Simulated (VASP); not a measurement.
# LiPb (R-3m) in VASP: notebook

Runs on LiPb. Level: PBEsol. Tasks: single point.

Program: VASP 6.6.1. These are calculated values, not measurements. Logs are shortened: lines on timing, memory, paths and dates and some standing lists are left out, and cuts for length are marked.

## (1) The cell of the first run

The structure is trigonal, space group R-3m (No. 166). The conventional cell has a = 4.912 Å, b = 4.912 Å, c = 6.002 Å, α = 90.00°, β = 90.00°, γ = 120.00°. Li (site symmetry -3m) has 8 Pb at 3.00 to 3.01 Å as nearest neighbours. Around Pb (site symmetry -3m) lie 8 Li at 3.00 to 3.01 Å.

## (2) Single point, PBEsol (strain -0.015 along x and y, -0.030 along z, atoms carried along)

Input file INCAR:

```
SYSTEM = LiPb
PREC = Accurate
ENCUT = 520
EDIFF = 1E-7
ISMEAR = 0
SIGMA = 0.15
LREAL = .FALSE.
LASPH = .TRUE.
NELM = 80
ALGO = Normal
ISIF = 2
LWAVE = .FALSE.
LCHARG = .FALSE.
GGA = PS
NBANDS = 16
```

Input file KPOINTS:

```
regular mesh
0
G
  12 12 12
  0 0 0
```

Input file POSCAR:

```
LiPb
1.0
    2.4560977796      1.4180287142      2.0007899000
   -2.4560977796      1.4180287142      2.0007899000
    0.0000000000     -2.8360574285      2.0007899000
Li Pb
1 1
Direct
    0.5000000000      0.5000000000      0.5000000000
    0.0000000000      0.0000000000      0.0000000000
```

Potentials or basis: VASP PAW PBE potentials, release 64 (Li_sv, Pb_d).

On the command line:

```
cat potpaw_PBE.64/Li_sv/POTCAR potpaw_PBE.64/Pb_d/POTCAR > POTCAR
mpirun -np 1 vasp_std > vasp.out
```

OUTCAR:

```text
SYSTEM = LiPb
   PREC = Accurate
   ENCUT = 520
   EDIFF = 1E-7
   ISMEAR = 0
   LREAL = .FALSE.
   LASPH = .TRUE.
   NELM = 80
   ISIF = 2
   GGA = PS

 ion  position               nearest neighbor table
   1  0.500  0.500  0.500-   2 3.00   2 3.00   2 3.01   2 3.01   2 3.01   2 3.01   2 3.01   2 3.01

   2  0.000  0.000  0.000-   1 3.00   1 3.00   1 3.01   1 3.01   1 3.01   1 3.01   1 3.01   1 3.01

  LATTYP: Found a trigonal (rhomboedric) cell.
 ALAT       =     3.4707898181
 COS(alpha) =    -0.0015316337

  Lattice vectors:

 A1 = (   2.4560977796,   1.4180287142,   2.0007899000)
 A2 = (  -2.4560977796,   1.4180287142,   2.0007899000)
 A3 = (   0.0000000000,  -2.8360574285,   2.0007899000)

Analysis of symmetry for initial positions (statically):
=====================================================================
 Subroutine PRICEL returns:
 Original cell was already a primitive cell.

 Routine SETGRP: Setting up the symmetry group for a
 trigonal (rhombohedral) supercell.

 Subroutine GETGRP returns: Found 12 space group operations
 (whereof 12 operations were pure point group operations)
 out of a pool of 12 trial point group operations.

The static configuration has the point symmetry D_3d.

Analysis of symmetry for dynamics (positions and initial velocities):
=====================================================================
 Subroutine PRICEL returns:
 Original cell was already a primitive cell.

 Routine SETGRP: Setting up the symmetry group for a
 trigonal (rhombohedral) supercell.

 Subroutine GETGRP returns: Found 12 space group operations
 (whereof 12 operations were pure point group operations)
 out of a pool of 12 trial point group operations.

The dynamic configuration has the point symmetry D_3d.

 Subroutine INISYM returns: Found 12 space group operations
 (whereof 12 operations are pure point group operations),
 and found     1 'primitive' translations

----------------------------------------------------------------------------------------

                                     Primitive cell

  volume of cell :      41.8103

  direct lattice vectors                    reciprocal lattice vectors
     2.456097780  1.418028714  2.000789900     0.203574957  0.117534056  0.166600868
    -2.456097780  1.418028714  2.000789900    -0.203574957  0.117534056  0.166600868
     0.000000000 -2.836057429  2.000789900     0.000000000 -0.235068113  0.166600868

  length of vectors
     3.470789818  3.470789818  3.470789818     0.288119535  0.288119535  0.288119535

  position of ions in fractional coordinates (direct lattice)
     0.500000000  0.500000000  0.500000000
     0.000000000  0.000000000  0.000000000

  ion indices of the primitive-cell ions
   primitive index   ion index
                 1           1
                 2           2

----------------------------------------------------------------------------------------

 KPOINTS: regular mesh

Automatic generation of k-mesh.
 Grid dimensions read from file:
 generate k-points for:   12   12   12

 Generating k-lattice:

  Cartesian coordinates                     Fractional coordinates (reciprocal lattice)
     0.016964580  0.009794505  0.013883406     0.083333333 -0.000000000 -0.000000000
    -0.016964580  0.009794505  0.013883406    -0.000000000  0.083333333 -0.000000000
     0.000000000 -0.019589009  0.013883406     0.000000000  0.000000000  0.083333333

  Length of vectors
     0.024009961  0.024009961  0.024009961

  Shift w.r.t. Gamma in fractional coordinates (k-lattice)
     0.000000000  0.000000000  0.000000000

 Subroutine IBZKPT returns following result:
 ===========================================

 Found    189 irreducible k-points:

 Following reciprocal coordinates:
            Coordinates               Weight
  0.000000  0.000000  0.000000      1.000000
  0.083333  0.000000 -0.000000      6.000000
  0.166667 -0.000000 -0.000000      6.000000
  0.250000  0.000000  0.000000      6.000000
  0.333333  0.000000  0.000000      6.000000
  0.416667  0.000000  0.000000      6.000000
[... 16 lines left out ...]
  0.500000  0.166667  0.000000     12.000000
 -0.416667  0.166667 -0.000000     12.000000
 [... further k-points ...]
   k-points           NKPTS =    189   k-points in BZ     NKDIM =    189   number of bands    NBANDS=     16
   number of dos      NEDOS =    301   number of ions     NIONS =      2
   total plane-waves  NPLWV =  21952
   dimension x,y,z NGX =    28 NGY =   28 NGZ =   28
   dimension x,y,z NGXF=    56 NGYF=   56 NGZF=   56
   ions per type =               1   1
   NGX,Y,Z   is equivalent  to a cutoff of  13.41, 13.41, 13.41 a.u.
   NGXF,Y,Z  is equivalent  to a cutoff of  26.82, 26.82, 26.82 a.u.
 SYSTEM =  LiPb
   PREC   = accura    normal or accurate (medium, high low for compatibility)
   ISTART =      0    job   : 0-new  1-cont  2-samecut
   ICHARG =      2    charge: 1-file 2-atom 10-const
   ISPIN  =      1    spin polarized calculation?
   LNONCOLLINEAR =      F non collinear calculations
   LSORBIT =      F    spin-orbit coupling
   LASPH  =      T    aspherical Exc in radial PAW
   ENCUT  =  520.0 eV  38.22 Ry    6.18 a.u.   6.45  6.45  6.45*2*pi/ulx,y,z
   NELM   =     80;   NELMIN=  2; NELMDL= -5     # of ELM steps
   EDIFF  = 0.1E-06   stopping-criterion for ELM
   LREAL  =      F    real-space projection
   EDIFFG = 0.1E-05   stopping-criterion for IOM
   NSW    =      0    number of steps for IOM
   IBRION =     -1    ionic relax: 0-MD 1-quasi-New 2-CG
   NFREE  =      0    steps in history (QN), initial steepest desc. (CG)
   ISIF   =      2    stress and relaxation
   ISYM   =      2    0-nonsym 1-usesym 2-fastsym
   POTIM  = 0.5000    time-step for ionic-motion
   TEBEG  =    0.0;   TEEND  =   0.0 temperature during run
   PSTRESS=    0.0 pullay stress
   NELECT =      17.0000    total number of electrons
   NUPDOWN=      -1.0000    fix difference up-down
   EMIN   =  10.00;   EMAX   =-10.00  energy-range for DOS
   EFERMI =   0.00;   METHOD = LEGACY
   ISMEAR =     0;   SIGMA  =   0.15  broadening in eV -4-tet -1-fermi 0-gaus
   EFERMI_NEDOS =   21; number of points for ismear=-14 and -15
   IALGO  =     38    algorithm
   IMIX   =      4    mixing-type and parameters
     AMIX     =   0.40;   BMIX     =  1.00
     AMIX_MAG =   1.60;   BMIX_MAG =  1.00
  volume/ion in A,a.u.               =      20.91       141.07
  Fermi-wavevector in a.u.,A,eV,Ry     =   1.212821  2.291899 20.013279  1.470934
  Thomas-Fermi vector in A             =   2.348293
   LORBIT       =      0    0 simple, 1 ext, 2 COOP (PROOUT), +10 PAW based schemes
   GGA     = PS    functional components
   LHFCALC =     F    Hartree Fock is set to
   AEXX    =    0.0000 exact exchange contribution
   IVDW    =     0    specifies the selected vdW correction
   LEPSILON=     F    determine dielectric tensor
   LRPA    =     F    only Hartree local field effects (RPA)
 non-spin polarized calculation
 Gauss-broadening in eV      SIGMA  =   0.15
  energy-cutoff  :      520.00
  volume of cell :       41.81
 maximum number of plane-waves:      1141
 NGX is ok and might be reduce to    28
   NGX = 13   NGY = 13   NGZ = 13

 number of electron      17.0000006 magnetization

 Free energy of the ion-electron system (eV)
  ---------------------------------------------------
  ext. energy  EPLUGINS =         0.00000000
  ---------------------------------------------------
  free energy    TOTEN  =        -6.54141004 eV

  energy without entropy =       -6.53245434  energy(sigma->0) =       -6.53693219

 E-fermi :   5.9950     XC(G=0):  -9.8161

 val. band max:        5.9480828211   @ k =   0.1667  -0.0000  -0.0000
 cond. band min:       6.0026146509   @ k =   0.5000   0.2500   0.0000
 fundamental gap:      0.0545318298
 Fermi energy:         5.9949559969

 k-point     1 :       0.0000    0.0000    0.0000
  band No.  band energies     occupation
      1     -40.0206      2.00000
      2     -10.9331      2.00000
      3     -10.9331      2.00000
      4     -10.6367      2.00000
      5     -10.6362      2.00000
      6     -10.6362      2.00000
[... 8 lines left out ...]
     15      19.2693      0.00000
     16      19.3166      0.00000

 k-point     2 :       0.0833    0.0000   -0.0000
  band No.  band energies     occupation
      1     -40.0205      2.00000
      2     -10.9319      2.00000
      3     -10.9157      2.00000
      4     -10.6429      2.00000
      5     -10.6425      2.00000
      6     -10.6358      2.00000
[... 8 lines left out ...]
     15      18.8489      0.00000
     16      18.9763      0.00000

 k-point     3 :       0.1667   -0.0000   -0.0000
  band No.  band energies     occupation
      1     -40.0201      2.00000
      2     -10.9285      2.00000
      3     -10.8685      2.00000
      4     -10.6601      2.00000
      5     -10.6598      2.00000
      6     -10.6342      2.00000
[... 8 lines left out ...]
     15      17.7057      0.00000
     16      18.3195      0.00000

 k-point     4 :       0.2500    0.0000    0.0000
  band No.  band energies     occupation
      1     -40.0197      2.00000
      2     -10.9240      2.00000
      3     -10.8047      2.00000
      4     -10.6837      2.00000
      5     -10.6833      2.00000
      6     -10.6322      2.00000
[... 8 lines left out ...]
     15      16.7054      0.00000
     16      18.0896      0.00000
[... 324 lines left out ...]
 k-point    22 :       0.4167    0.1667   -0.0000
  band No.  band energies     occupation
      1     -40.0185      2.00000
      2     -10.8723      2.00000
      3     -10.7544      2.00000
      4     -10.7206      2.00000
      5     -10.6635      2.00000
      6     -10.6510      2.00000
[... 8 lines left out ...]
     15      17.0269      0.00000
     16      18.5050      0.00000

 k-point    23 :       0.5000    0.1667    0.0000
  band No.  band energies     occupation
      1     -40.0184      2.00000
      2     -10.8708      2.00000
      3     -10.7611      2.00000
      4     -10.7267      2.00000
      5     -10.6504      2.00000
      6     -10.6464      2.00000
[... 8 lines left out ...]
     15      17.4967      0.00000
     16      17.8899      0.00000

 k-point    24 :      -0.4167    0.1667   -0.0000
  band No.  band energies     occupation
      1     -40.0185      2.00000
      2     -10.8723      2.00000
      3     -10.7544      2.00000
      4     -10.7206      2.00000
      5     -10.6634      2.00000
      6     -10.6510      2.00000
[... 8 lines left out ...]
     15      17.0011      0.00000
     16      18.5448      0.00000

 [... further k-points ...]

------------------------ aborting loop because EDIFF is reached ----------------------------------------

  FORCE on cell =-STRESS in cart. coord.  units (eV):
  Direction    XX          YY          ZZ          XY          YZ          ZX
  --------------------------------------------------------------------------------------
  -------------------------------------------------------------------------------------
  Total        0.3599275      0.3599275      0.3881988      0.0000000     -0.0000000      0.0000000
  in kB       13.7924756     13.7924756     14.8758349      0.0000000     -0.0000000      0.0000000
  external PRESSURE =      14.1535953 kB  Pullay stress =       0.0000000 kB

 VOLUME and BASIS-vectors are now :
 -----------------------------------------------------------------------------
  energy-cutoff  :      520.00
  volume of cell :       41.81
      direct lattice vectors                 reciprocal lattice vectors
     2.456097780  1.418028714  2.000789900     0.203574957  0.117534056  0.166600868
    -2.456097780  1.418028714  2.000789900    -0.203574957  0.117534056  0.166600868
     0.000000000 -2.836057429  2.000789900     0.000000000 -0.235068113  0.166600868

 POSITION                                       TOTAL-FORCE (eV/Angst)
 -----------------------------------------------------------------------------------
      0.00000     -0.00000      3.00118         0.000000     -0.000000      0.000000
      0.00000      0.00000      0.00000        -0.000000      0.000000     -0.000000
 -----------------------------------------------------------------------------------
    total drift:                               -0.000000     -0.000000      0.000000

  FREE ENERGIE OF THE ION-ELECTRON SYSTEM (eV)
  ---------------------------------------------------
  free  energy   TOTEN  =        -6.5414100423 eV

  energy  without entropy=       -6.5324543369  energy(sigma->0) =       -6.53693219
```

Run time: 82 s. Hardware: 1 thread of AMD EPYC 7R43 (Zen 3), shared host; peak memory 0.21 GiB.

Results:

| Property | Result |
| --- | --- |
| Free energy | -6.5414 eV |
| Band gap on the k mesh | none (metal or under the smearing width) |

Caveat: the cutoff is under 1.25 times the usual one of these potentials, so pressure, stress and relaxed cells hold a basis-set (Pulay) error; the PAW data sets were made with another functional, which shifts forces and pressure a little. Spin-orbit coupling is left out, which matters for the levels of Pb.

## (3) Single point, PBEsol (strain -0.030 along x and y, +0.015 along z, atoms carried along)

Input file INCAR:

```
ALGO = Normal
EDIFF = 1E-6
ENCUT = 520
GGA = PS
ISIF = 2
ISMEAR = 0
LASPH = T
LCHARG = F
LREAL = F
LWAVE = F
NBANDS = 16
NELM = 100
PREC = Accurate
SIGMA = 0.15
```

Input file KPOINTS:

```
k-points
0
Gamma
  12 12 12
```

Input file POSCAR:

```
LiPb
1.0
    2.4186952754      1.3964343683      2.0936100500
   -2.4186952754      1.3964343683      2.0936100500
    0.0000000000     -2.7928687367      2.0936100500
Li Pb
1 1
Direct
    0.5000000000      0.5000000000      0.5000000000
    0.0000000000      0.0000000000      0.0000000000
```

Potentials or basis: VASP PAW PBE potentials, release 64 (Li_sv, Pb_d).

On the command line:

```
cat potpaw_PBE.64/Li_sv/POTCAR potpaw_PBE.64/Pb_d/POTCAR > POTCAR
mpirun -np 1 vasp_std > vasp.out
```

Wall time 88 s (1 thread of AMD EPYC 7R43 (Zen 3), shared host); peak memory 0.21 GiB.

It converged, with:

| Quantity | Value |
| --- | --- |
| Free energy | -6.5352 eV |
| Band gap on the k mesh | none (metal or under the smearing width) |

Levels at points of the mesh, in eV from the Fermi level:
| k point | band 5 | band 6 | band 7 | band 8 | band 9 | band 10 | band 11 | band 12 | band 13 | band 14 |
| --- | --- | --- | --- | --- | --- | --- | --- | --- | --- | --- |
| (0.00, 0.00, 0.00) | -16.62 | -16.61 | -10.76 | 2.17 | 2.17 | 2.59 | 5.84 | 6.56 | 6.56 | 12.42 |
| (0.50, 0.00, 0.00) | -16.65 | -16.60 | -9.15 | -4.16 | 4.60 | 4.84 | 6.09 | 7.27 | 7.68 | 8.31 |
| (0.50, 0.50, 0.00) | -16.69 | -16.48 | -7.34 | -3.08 | -2.78 | 2.34 | 6.47 | 8.40 | 9.25 | 9.40 |
| (0.50, 0.50, 0.50) | -16.47 | -16.47 | -5.68 | -1.00 | -0.49 | -0.49 | 2.23 | 2.67 | 2.67 | 6.43 |

Caveat: the cutoff is under 1.25 times the usual one of these potentials, so pressure, stress and relaxed cells hold a basis-set (Pulay) error; the PAW data sets were made with another functional, which shifts forces and pressure a little.

## (4) Single point, PBEsol (strain -0.015 along x and y, -0.015 along z, atoms carried along)

Input file INCAR:

```
PREC = Accurate
ENCUT = 520
EDIFF = 1E-6
ISMEAR = 0
SIGMA = 0.15
LREAL = False
LASPH = True
NELM = 100
ALGO = Normal
ISIF = 2
LWAVE = False
LCHARG = False
GGA = PS
NBANDS = 16
```

Input file KPOINTS:

```
Automatic mesh
0
Gamma
  12 12 12
```

Input file POSCAR:

```
LiPb
1.0
    2.4560977796      1.4180287142      2.0317299500
   -2.4560977796      1.4180287142      2.0317299500
    0.0000000000     -2.8360574285      2.0317299500
Li Pb
1 1
Direct
    0.5000000000      0.5000000000      0.5000000000
    0.0000000000      0.0000000000      0.0000000000
```

On the command line:

```
cat potpaw_PBE.64/Li_sv/POTCAR potpaw_PBE.64/Pb_d/POTCAR > POTCAR
mpirun -np 1 vasp_std > vasp.out
```

It took 78 s on 1 thread of AMD EPYC 7R43 (Zen 3), shared host; peak memory 0.21 GiB.

The run converged. Its results:

* Free energy: -6.5457 eV
* Band gap on the k mesh: none (metal or under the smearing width)

Levels at points of the mesh, in eV from the Fermi level:
```tsv
k point	band 7	band 8	band 9	band 10	band 11	band 12
(0.00, 0.00, 0.00)	-10.77	2.25	2.25	2.35	5.81	6.53
(0.50, 0.00, 0.00)	-9.16	-4.17	4.71	4.76	6.16	7.40
(0.50, 0.50, 0.00)	-7.34	-2.98	-2.91	2.30	6.71	8.48
(0.50, 0.50, 0.50)	-5.66	-0.75	-0.64	-0.64	2.41	2.52
```

Caveat: the cutoff is under 1.25 times the usual one of these potentials, so pressure, stress and relaxed cells hold a basis-set (Pulay) error; the PAW data sets were made with another functional, which shifts forces and pressure a little.

[end of part 1 of 2]
